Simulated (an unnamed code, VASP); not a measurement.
# NiTe2: VASP beside the unnamed code, part 2 of 2

Wanted: the spread between two codes on one cell, functional and k mesh. The two relaxations start from unlike cells of this crystal (the structure described is the unnamed code's start), so only their ends are compared.

VASP 6.6.1 and the unnamed code.

So far: Starting point; VASP: relaxation of cell and atoms, LDA.

## 3. The unnamed code: relaxation of cell and atoms, LDA

Level of this step: the unnamed code beside VASP: Kohn-Sham DFT, plane waves, LDA (unnamed code).

The unnamed code runs on its default PAW (the set named soft_2) files.

Its own start cell and the same functional (in two slightly different forms), mesh and smearing now go to the unnamed code, which takes its cutoff from its data sets.

Contents of input.yaml:

```yaml
crystal:
  lattice:
    - [6.38433589, 0.0, 0.0]
    - [0.0, 6.38433589, 0.0]
    - [0.0, 0.0, 6.38433589]
  atoms:
    - { symbol: Ni, position: [0.5, 0.5, 0.0] }
    - { symbol: Ni, position: [0.5, 0.0, 0.5] }
    - { symbol: Ni, position: [0.0, 0.5, 0.5] }
    - { symbol: Ni, position: [0.0, 0.0, 0.0] }
    - { symbol: Te, position: [0.13478842, 0.86521158, 0.36521158] }
    - { symbol: Te, position: [0.86521158, 0.36521158, 0.13478842] }
    - { symbol: Te, position: [0.36521158, 0.13478842, 0.86521158] }
    - { symbol: Te, position: [0.63478842, 0.63478842, 0.63478842] }
    - { symbol: Te, position: [0.86521158, 0.13478842, 0.63478842] }
    - { symbol: Te, position: [0.13478842, 0.63478842, 0.86521158] }
    - { symbol: Te, position: [0.63478842, 0.86521158, 0.13478842] }
    - { symbol: Te, position: [0.36521158, 0.36521158, 0.36521158] }
kpoints:
  mp_grid: { grid: [6, 6, 6] }
hamiltonian:
  xc: lda
scf:
  occupations: { method: gaussian, width: 0.01 }
output:
  forces: true
  stress: true
  eigenvalues: true
relax:
  adjacent_minimum: "off"
  f_tol: 0.005
  max_steps: 60
  cell: { stress_tol: 0.03 }
```

Started as:

```bash
$ dft run input.yaml --threads 4 --pin off --max-ram 16384MiB --backend cpu --events-out ev --progress --plain --runs-dir out
```

Numbers of over 12 decimals in the logs are rounded to 6 here.

Output:

```text
Engine: dft, aarch64-unknown-linux-gnu
Pseudopotentials: kind: paw
Pseudopotential: Ni, paw, valence charge 18, recommended cutoff 420 eV (normal), Ni.paw
Pseudopotential: Te, paw, valence charge 16, recommended cutoff 420 eV (normal), Te.paw
Functional definition: SPW92
  exchange = slater_x
  correlation = pw_c
Crystal: 12 atoms, lattice volume = 260.224 Å³
Basis set: ecut = 420 eV, 5041 PW (Γ)
Bands: 120, of which v1, the nominal top of the filled ones, is band 100 counted from 1 (99 counted from 0)
Symmetry: 24 space group operations
Space group: Pa-3 (ITA 205), of the structure as read, at distance tolerance 6.4e-5 Å
k-points: 24 of 216
Non-local potential: Ni, projectors of the file, l = 0: 3, l = 1: 2, l = 2: 3, l = 3: 1
Non-local potential: Te, projectors of the file, l = 0: 2, l = 1: 2, l = 2: 2, l = 3: 2
PAW form: soft (Blöchl's): semilocal exchange-correlation on the pseudo side does not see the compensation charge
PAW frozen core: Ni, regenerated for the run's functional, and the local potential with it (the file was generated under x = pbe(κ = 0.804, μ = 0.219515), c = pbe(β = 0.066725))
PAW frozen core: Te, regenerated for the run's functional, and the local potential with it (the file was generated under x = pbe(κ = 0.804, μ = 0.219515), c = pbe(β = 0.066725))
PAW one-centre angular grid: Ni, 590 points (default); XC on 64 Gauss nodes
PAW one-centre angular grid: Te, 590 points (default); XC on 64 Gauss nodes
Initial density: superposition of atomic densities (neutral atoms: chi_scale 0, normalization atom), corrected by the library's trained network
Initial wavefunctions: pseudopotential atomic-orbital guess
Functional: x = slater, c = lda
SCF iter   1: F=—  HF=-77713.678531 eV  |F-HF|=—  |Δ(HF+E_count)|=         —  Δρ=1.15e-2  dr2=1.69e-1  ethr=1.77e-3  ⟨swp⟩=6.1  Hψ=10535  notcnv=0  defer=106
preconditioner: auto → Resta (q_TF=auto, 2.611 Å⁻¹)  ε∞=8.1  [insulator: Δε(μ)=0.050 eV  Ē_g=8.123 eV  σ=0.010 eV  W_gap=1.00  n_scr=80 (ndim 8)  ℏωp=21.6 eV  f_vac=0.000  D(μ)=0.06/eV (n_scr^D=0)  ε∞_Penn≈8.1]
SCF iter   2: F=—  HF=-77713.649455 eV  |F-HF|=—  |Δ(HF+E_count)|=   2.91e-2  Δρ=3.96e-3  dr2=2.11e-2  ethr=8.45e-5  ⟨swp⟩=2.0  Hψ=4372  notcnv=0  defer=288
SCF iter   3: F=—  HF=-77713.645118 eV  |F-HF|=—  |Δ(HF+E_count)|=   4.34e-3  Δρ=1.20e-3  dr2=2.69e-3  ethr=1.05e-5  ⟨swp⟩=2.0  Hψ=3670  notcnv=0  defer=288
SCF iter   4: F=—  HF=-77713.644460 eV  |F-HF|=—  |Δ(HF+E_count)|=   6.58e-4  Δρ=1.41e-4  dr2=5.07e-5  ethr=1.35e-6  ⟨swp⟩=2.0  Hψ=3916  notcnv=0  defer=288
SCF iter   5: F=—  HF=-77713.644337 eV  |F-HF|=—  |Δ(HF+E_count)|=   1.23e-4  Δρ=4.24e-5  dr2=4.96e-6  ethr=2.54e-8  ⟨swp⟩=2.1  Hψ=4823  notcnv=0  defer=288
SCF iter   6: F=—  HF=-77713.644335 eV  |F-HF|=—  |Δ(HF+E_count)|=   1.20e-6  Δρ=7.74e-6  dr2=1.22e-7  ethr=2.48e-9  ⟨swp⟩=2.0  Hψ=4604  notcnv=0  defer=288
SCF iter   7: F=-77713.644335 eV  HF=-77713.644335 eV  |F-HF|=2.32e-8  |Δ(HF+E_count)|=   1.49e-8  Δρ=3.53e-6  dr2=2.45e-8  ethr=5.00e-11  ⟨swp⟩=10.5  Hψ=14611  notcnv=0
SCF 1 converged in 7 iterations: F = -77713.644335 eV  dr2 = 2.45e-8
  greatest PAW one-centre occupation: 1.002 electrons in one spin orbital (limit 2), on the Ni atom at site 3 (counted from 0), in its partial waves of l = 1
relax step   1: F+E_penalty+E_count = -77713.64433543 eV  Δ(F+E_penalty+E_count) = +0.000e0 eV  max|allowed force component| = 4.286e-2 eV/Å  Δτ_max = 0.0000 Å  P = -5.425 GPa  Ω = 260.224 Å³  (7 SCF iters, dr2 threshold 1.00e-7 eV, accepted)
Crystal: 12 atoms, lattice volume = 230.122 Å³
Basis set: ecut = 420 eV, 4457 PW (Γ)
Initial density: handed on by an earlier stage of this run
Initial wavefunctions: those handed on with the density
iter 1 solved again at ethr=7.49e-4 eV; its pass at ethr=3.10e-3 eV (dr2=1.50e0 eV) is discarded
SCF iter   1: F=—  HF=-77713.811833 eV  |F-HF|=—  |Δ(HF+E_count)|=         —  Δρ=2.25e-2  dr2=1.49e0  ethr=7.49e-4  ⟨swp⟩=2.1  Hψ=12689  notcnv=0
preconditioner: auto → Resta (q_TF=auto, 2.665 Å⁻¹)  ε∞=7.6  [insulator: Δε(μ)=0.070 eV  Ē_g=8.935 eV  σ=0.010 eV  W_gap=1.00  n_scr=80 (ndim 8)  ℏωp=23.0 eV  f_vac=0.000  D(μ)=0.00/eV (n_scr^D=0)  ε∞_Penn≈7.6]
SCF iter   2: F=—  HF=-77713.662699 eV  |F-HF|=—  |Δ(HF+E_count)|=   1.49e-1  Δρ=8.16e-3  dr2=3.12e-1  ethr=7.43e-4  ⟨swp⟩=2.0  Hψ=3499  notcnv=0  defer=1
SCF iter   3: F=—  HF=-77713.604682 eV  |F-HF|=—  |Δ(HF+E_count)|=   5.80e-2  Δρ=2.89e-3  dr2=2.69e-2  ethr=1.56e-4  ⟨swp⟩=2.9  Hψ=3546  notcnv=0  defer=4
SCF iter   4: F=—  HF=-77713.601990 eV  |F-HF|=—  |Δ(HF+E_count)|=   2.69e-3  Δρ=1.13e-3  dr2=1.86e-3  ethr=1.34e-5  ⟨swp⟩=2.2  Hψ=3889  notcnv=0  defer=264
SCF iter   5: F=—  HF=-77713.601848 eV  |F-HF|=—  |Δ(HF+E_count)|=   1.42e-4  Δρ=2.39e-4  dr2=1.31e-4  ethr=9.28e-7  ⟨swp⟩=2.0  Hψ=3425  notcnv=0  defer=264
[...]
basis re-selected at this cell: Δ(F+E_penalty+E_count) = +5.515e-3 eV, ΔP = -0.002 GPa vs the last step (what re-selecting the basis moved, of the pressure what is left beyond the Pulay correction that the steps carried, after the strain that the cell walked since its last selection, with what the two solves' SCF thresholds leave and, on support functions, any second-order correction that the steps lacked; it is no m [...]
SCF converged after 7 iterations
Free energy (F): -77713.938523 eV
Harris-Foulkes:  -77713.938523 eV  (|F-HF|=0.00e0)
Internal energy: -77713.938523 eV  (E = F + TS)
E sigma→0 (E₀):  -77713.938523 eV
Fermi energy:    14.202930 eV
--- Per-component energies (eV) ---
  E_band       = -2921.264467
  E_kinetic    = 2611.376739
  E_local      = -25046.639431  (includes V_loc(G=0)·N_el)
  E_nonlocal   = 134.397375
  E_hartree    = 12932.005468
  E_xc         = -1339.093160
  E_vxc        = -1289.905800  (∫ρ·V_xc dr)
  E_paw        = -42350.495605  (= ΣΔE_a)
  E_vpaw       = -5194.504298  (= ΣTr[D̂ρ^β])
  E_aug_tail   = -0.000044  (compensation charges beyond the density's cutoff)
  E_ewald      = -24662.655636
  E_core_change = 7.165771  (= ΣΔE_core)
  E_smearing   = -0.000000  (= −TS)
  E_closure    = 0.000000  (closes the sum)
  Σ components = -77713.938523   (vs F -77713.938523, Δ=0.00e0)
--- Forces (eV/Å), atoms counted from 1 ---
  atom   1  Ni     0.00000000    -0.00000000    -0.00000000
  atom   2  Ni    -0.00000000    -0.00000000    -0.00000000
  atom   3  Ni     0.00000000     0.00000000    -0.00000000
  atom   4  Ni     0.00000000    -0.00000000    -0.00000000
  atom   5  Te     0.00097250    -0.00097250    -0.00097250
  atom   6  Te    -0.00097250    -0.00097250     0.00097250
  atom   7  Te    -0.00097250     0.00097250    -0.00097250
  atom   8  Te     0.00097250     0.00097250     0.00097250
  atom   9  Te    -0.00097250     0.00097250     0.00097250
  atom  10  Te     0.00097250     0.00097250    -0.00097250
  atom  11  Te     0.00097250    -0.00097250     0.00097250
  atom  12  Te    -0.00097250    -0.00097250    -0.00097250
  max |Σ_I F_I| component: 5.75e-18 eV/Å
--- Stress (GPa, compression-positive) ---
       -0.003810       0.000000      -0.000000
        0.000000      -0.003810       0.000000
       -0.000000       0.000000      -0.003810
  P = ⅓ Tr σ = -0.0038 GPa (-0.038 kbar)
--- Band table (eV; the first three rows and the last of 24) ---
  k-point 0: bands = [... 96 lower, 12.9354, 13.0374, 13.0374, 13.0374, 15.0693, 15.0693, 15.0693, 16.2534, ... 16 higher]
  k-point 1: bands = [... 96 lower, 12.9723, 13.0845, 13.1181, 13.2914, 15.2279, 15.2342, 15.3026, 15.3217, ... 16 higher]
  k-point 2: bands = [... 96 lower, 13.1349, 13.3012, 13.3081, 13.7862, 14.9027, 15.2775, 15.3286, 15.4698, ... 16 higher]
  k-point 23: bands = [... 96 lower, 13.0745, 13.0745, 13.0745, 13.0745, 14.8479, 14.8479, 14.8479, 14.8479, ... 16 higher]
--- Relaxed structure (5 steps of the walk, 4 accepted, 1 SCFs on fresh bases) ---
  F+E_penalty+E_count = -77713.93852318 eV   max|allowed force component| = 9.725e-4 eV/Å   (the final SCF, on the basis selected at the relaxed cell)
  cell:  # Å, volume = 244.3871 Å³
    - [6.252103, 0, 0]
    - [0, 6.252103, 0.0]
    - [0.0, 0.0, 6.252103]
  atoms:
    - { symbol: Ni, position: [0.5, 0.5, -1.5850075013098002e-19] }
    - { symbol: Ni, position: [0.5, 0, 0.5] }
    - { symbol: Ni, position: [-1.811437144354057e-19, 0.5, 0.5] }
    - { symbol: Ni, position: [-1.8114371443540564e-19, 0, -1.5850075013097995e-19] }
    - { symbol: Te, position: [0.137041, 0.862959, 0.362959] }
    - { symbol: Te, position: [0.862959, 0.362959, 0.137041] }
    - { symbol: Te, position: [0.362959, 0.137041, 0.862959] }
    - { symbol: Te, position: [0.637041, 0.637041, 0.637041] }
    - { symbol: Te, position: [0.862959, 0.137041, 0.637041] }
    - { symbol: Te, position: [0.137041, 0.637041, 0.862959] }
    - { symbol: Te, position: [0.637041, 0.862959, 0.137041] }
    - { symbol: Te, position: [0.362959, 0.362959, 0.362959] }
```

Run time: 86 s. Hardware: 4 threads of Arm Neoverse V1, shared host; peak memory 1.2 GiB.

## 4. Comparison

Known differences besides the potentials themselves: the data sets hold 200 valence electrons in the unnamed code (on its default PAW (the set named soft_2) files) and 88 in VASP; the cutoff is 420 eV in the unnamed code and 600 eV in VASP; VASP's log shows a relativistic correction to its local exchange, the unnamed code's none; the unnamed code adds a Pulay correction to the stress that steers its cell, VASP none. Total energies have different zeros and are not compared.

Compared:

```
                                         quantity  unnamed   VASP  difference
                                      volume (Å³)  244.39  244.45     -0.03 %
edge a after relaxation, in the typed setting (Å)   6.252   6.253     -0.01 %
```

## 5. Summary of results

- difference in volume (relaxation of cell and atoms, LDA): -0.028 %

**Reading.** The difference in volume is -0.028 % (relaxation of cell and atoms, LDA), within the 1.2 % picked in this series as the mark of a large difference, as far as the stopping tolerances let one tell. The data sets hold unlike numbers of valence electrons (200 in the unnamed code and 88 in VASP), so part of the differences may come from the potentials. 1 further pair of this series is not shown here. Such differences can come from data sets, numerical settings and the points named under the comparisons, not from the functional's error against experiment.

[Lines on the potential files, build, host, timing and source positions are cut from VASP's logs without a mark.]

[Logs are printed without paths, hosts, clocks, repeated set-up lines and the standing remarks that a program may print on its own settings, such as how far it seeks lower states.]

[Hosts, paths, dates, database ids (printed as entryN), source tags and the programs' standing remarks are cut or masked in the printed files.]

[VASP runs that did not converge can be left out without a line of their own.]
